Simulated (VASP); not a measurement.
# V3Mo (Fm-3m) in VASP: further runs

Runs on V3Mo. Level: PBEsol+D4. Tasks: single point.

Everything below comes from runs of VASP 6.6.1. Logs are shortened: lines on timing, memory, paths and dates and some standing lists are left out, and cuts for length are marked.

### 1 The cell of the first run

It takes space group Fm-3m (No. 225, cubic). Conventional cell: a = 6.048 Å, b = 6.048 Å, c = 6.048 Å, α = 90.00°, β = 90.00°, γ = 90.00°. Within 3.5 Å of V (site symmetry -43m) lie 10 V at 2.62 to 3.02 Å and 4 Mo at 2.62 Å. V (site symmetry m-3m) has 8 V at 2.62 Å and 6 Mo at 3.02 Å within 3.5 Å. Within 3.5 Å of Mo (site symmetry m-3m) lie 14 V at 2.62 to 3.02 Å.

### 2 Single point, PBEsol+D4, collinear spin, zero start

INCAR reads:

```
SYSTEM = V3Mo
ALGO     = Normal         ! electronic algorithm
EDIFF    = 1E-6           ! SCF threshold, eV
ENCUT    = 520            ! plane-wave cutoff, eV
GGA      = PS             ! functional
ISIF     = 2              ! what is computed and relaxed
ISMEAR   = 1              ! smearing method
ISPIN    = 2              ! spin polarisation
IVDW     = 13             ! dispersion correction
LASPH    = .TRUE.         ! aspherical terms in the spheres
LCHARG   = .FALSE.        ! write CHGCAR
LMAXMIX  = 4              ! l up to which the mixer works
LORBIT   = 11             ! projections on sites
LREAL    = .FALSE.        ! projectors in reciprocal space
LWAVE    = .FALSE.        ! write WAVECAR
MAGMOM   = 0 0 0 0        ! initial moments
NBANDS   = 38             ! bands
NELM     = 150            ! most SCF steps
NUPDOWN  = 0.0            ! fixed moment
PREC     = Accurate       ! precision mode
SIGMA    = 0.15           ! smearing width, eV
```

KPOINTS reads:

```
k-points
0
G
  8 8 8
  0 0 0
```

POSCAR reads:

```
V3Mo
1.0
    4.2767050000      0.0000000000      0.0000000000
    2.1383525000      3.7037351745      0.0000000000
    2.1383525000      1.2345783915      3.4919150101
V Mo
3 1
Direct
    0.2500000000      0.2500000000      0.2500000000
    0.7500000000      0.7500000000      0.7500000000
    0.5000000000      0.5000000000      0.5000000000
    0.0000000000      0.0000000000      0.0000000000
```

Potentials or basis: VASP PAW PBE potentials, release 64 (V_sv, Mo_sv).

On the command line:

```bash
cat potpaw_PBE.64/V_sv/POTCAR potpaw_PBE.64/Mo_sv/POTCAR > POTCAR
mpirun -np 1 vasp_std > vasp.out
```

OUTCAR:

```text
SYSTEM = V3Mo
   EDIFF = 1E-6
   ENCUT = 520
   GGA = PS
   ISIF = 2
   ISMEAR = 1
   ISPIN = 2
   IVDW = 13
   LASPH = .TRUE.
   LORBIT = 11
   LREAL = .FALSE.
   NELM = 150
   NUPDOWN = 0.0
   PREC = Accurate

 ion  position               nearest neighbor table
   1  0.250  0.250  0.250-   4 2.62   3 2.62   3 2.62   4 2.62   4 2.62   3 2.62   3 2.62   4 2.62

   2  0.750  0.750  0.750-   3 2.62   4 2.62   3 2.62   4 2.62   3 2.62   4 2.62   4 2.62   3 2.62

   3  0.500  0.500  0.500-   1 2.62   2 2.62   1 2.62   2 2.62   1 2.62   2 2.62   2 2.62   1 2.62
                             4 3.02   4 3.02   4 3.02   4 3.02   4 3.02   4 3.02
   4  0.000  0.000  0.000-   2 2.62   1 2.62   1 2.62   2 2.62   2 2.62   1 2.62   1 2.62   2 2.62
                             3 3.02   3 3.02   3 3.02   3 3.02   3 3.02   3 3.02

  LATTYP: Found a face centered cubic cell.
 ALAT       =     6.0481742133

  Lattice vectors:

 A1 = (   4.2767050000,   0.0000000000,   0.0000000000)
 A2 = (   2.1383525000,   3.7037351745,   0.0000000000)
 A3 = (   2.1383525000,   1.2345783915,   3.4919150101)

Analysis of symmetry for initial positions (statically):
=====================================================================
 Subroutine PRICEL returns:
 Original cell was already a primitive cell.

 Routine SETGRP: Setting up the symmetry group for a
 face centered cubic supercell.

 Subroutine GETGRP returns: Found 48 space group operations
 (whereof 48 operations were pure point group operations)
 out of a pool of 48 trial point group operations.

The static configuration has the point symmetry O_h .

Analysis of symmetry for dynamics (positions and initial velocities):
=====================================================================
 Subroutine PRICEL returns:
 Original cell was already a primitive cell.

 Routine SETGRP: Setting up the symmetry group for a
 face centered cubic supercell.

 Subroutine GETGRP returns: Found 48 space group operations
 (whereof 48 operations were pure point group operations)
 out of a pool of 48 trial point group operations.

The dynamic configuration has the point symmetry O_h .

Analysis of structural, dynamic, and magnetic symmetry:
=====================================================================
 Subroutine PRICEL returns:
 Original cell was already a primitive cell.

 Routine SETGRP: Setting up the symmetry group for a
 face centered cubic supercell.

 Subroutine GETGRP returns: Found 48 space group operations
 (whereof 48 operations were pure point group operations)
 out of a pool of 48 trial point group operations.

The overall configuration has the point symmetry O_h .

[... 132 lines left out ...]
   LRPA    =     F    only Hartree local field effects (RPA)
 spin polarized calculation
 Methfessel and Paxton  Order N= 1 SIGMA  =   0.15
  energy-cutoff  :      520.00
  volume of cell :       55.31
 maximum number of plane-waves:      1524
   NGX = 15   NGY = 15   NGZ = 15

 number of electron      53.0000022 magnetization       0.0000000

 number of electron      53.0000022 magnetization      -0.0000000

 Free energy of the ion-electron system (eV)
  ---------------------------------------------------
  ext. energy  EPLUGINS =         0.00000000
  ---------------------------------------------------
  free energy    TOTEN  =       -40.92668459 eV

  energy without entropy =      -40.92953093  energy(sigma->0) =      -40.92763337

 E-fermi :  10.3582     XC(G=0): -13.2569

 val. band max:       10.3544102873   @ k =   0.2500   0.1250   0.0000
 cond. band min:      10.3940273788   @ k =  -0.3750   0.5000   0.1250
 fundamental gap:      0.0396170915
 Fermi energy:        10.3582151792

 spin component 1

 k-point     1 :       0.0000    0.0000    0.0000
  band No.  band energies     occupation
      1     -53.0798      1.00000
      2     -52.9346      1.00000
      3     -52.8554      1.00000
      4     -49.6579      1.00000
      5     -27.1086      1.00000
      6     -27.1086      1.00000
[... 973 lines left out ...]
     37      13.9673      0.00000
     38      14.0348      0.00000

 [... further k-points ...]

 spin component 2

 k-point     1 :       0.0000    0.0000    0.0000
  band No.  band energies     occupation
      1     -53.0798      1.00000
      2     -52.9346      1.00000
      3     -52.8554      1.00000
      4     -49.6579      1.00000
      5     -27.1086      1.00000
      6     -27.1086      1.00000
[... 973 lines left out ...]
     37      13.9673      0.00000
     38      14.0348      0.00000

 [... further k-points ...]

------------------------ aborting loop because EDIFF is reached ----------------------------------------

  DFT-D4 for vdW energy calculation

  Edisp (eV):   -0.92052

  FORCE on cell =-STRESS in cart. coord.  units (eV):
  Direction    XX          YY          ZZ          XY          YZ          ZX
  --------------------------------------------------------------------------------------
  -------------------------------------------------------------------------------------
  Total      -2.66102    -2.66102    -2.66102    -0.00000    -0.00000    -0.00000
  in kB     -77.08065   -77.08065   -77.08065    -0.00000    -0.00000    -0.00000
  external pressure =      -77.08 kB  Pullay stress =        0.00 kB

 VOLUME and BASIS-vectors are now :
 -----------------------------------------------------------------------------
  energy-cutoff  :      520.00
  volume of cell :       55.31
      direct lattice vectors                 reciprocal lattice vectors
     4.276705000  0.000000000  0.000000000     0.233824872 -0.134998853 -0.095458604
     2.138352500  3.703735174  0.000000000     0.000000000  0.269997706 -0.095458604
     2.138352500  1.234578391  3.491915010     0.000000000  0.000000000  0.286375813

 POSITION                                       TOTAL-FORCE (eV/Angst)
 -----------------------------------------------------------------------------------
      2.13835      1.23458      0.87298         0.000000      0.000000     -0.000000
      6.41506      3.70374      2.61894        -0.000000     -0.000000      0.000000
      4.27670      2.46916      1.74596        -0.000000      0.000000      0.000000
      0.00000      0.00000      0.00000        -0.000000      0.000000      0.000000
 -----------------------------------------------------------------------------------
    total drift:                                0.000000      0.000000     -0.000000

  FREE ENERGIE OF THE ION-ELECTRON SYSTEM (eV)
  ---------------------------------------------------
  free  energy   TOTEN  =       -41.8472005918 eV

  energy  without entropy=      -41.8500469269  energy(sigma->0) =      -41.84814937

 total charge

# of ion       s       p       d       tot
------------------------------------------
    1        2.343   6.231   3.112  11.685
    2        2.343   6.231   3.112  11.685
    3        2.330   6.225   3.078  11.633
    4        2.409   6.180   4.037  12.626
--------------------------------------------------
tot          9.425  24.867  13.338  47.630

 magnetization (x)

# of ion       s       p       d       tot
------------------------------------------
    1        0.000  -0.000   0.000   0.000
    2        0.000  -0.000   0.000   0.000
    3       -0.000  -0.000  -0.000  -0.000
    4        0.000   0.000   0.000   0.000
--------------------------------------------------
tot          0.000  -0.000  -0.000  -0.000
```

stdout:

```text
POSCAR found type information on POSCAR V Mo
 POSCAR found :  2 types and       4 ions
 scaLAPACK will be used
 -----------------------------------------------------------------------------
|                                                                             |
|                                                                             |
|     You enforced a specific xc type in the INCAR file but a different       |
|     I HOPE YOU KNOW WHAT YOU ARE DOING!                                     |
|                                                                             |
 -----------------------------------------------------------------------------

 LDA part: xc-table for (Slater+PW92), standard interpolation
 POSCAR, INCAR and KPOINTS ok, starting setup
 FFT: planning ... GRIDC
 FFT: planning ... GRID_SOFT
 FFT: planning ... GRID
 WAVECAR not read
 entering main loop
```

Wall time 60 s (1 thread of Intel Xeon 6975P-C (Granite Rapids), shared host); peak memory 0.26 GiB.

What came out:

- Free energy: -41.8472 eV
- Pressure: -7.7 GPa
- Net moment: 0.00 μB per cell
- Valence electrons inside the program's atomic spheres: V 11.69, 11.63 (each value once); Mo 12.63
- Dispersion energy per atom: -0.230 eV

Caveat: the cell stands under tension; the PAW data sets were made with another functional, which shifts forces and pressure a little; the total moment is fixed, so each spin has its own Fermi level.

(Continued in part 2 of 2.)
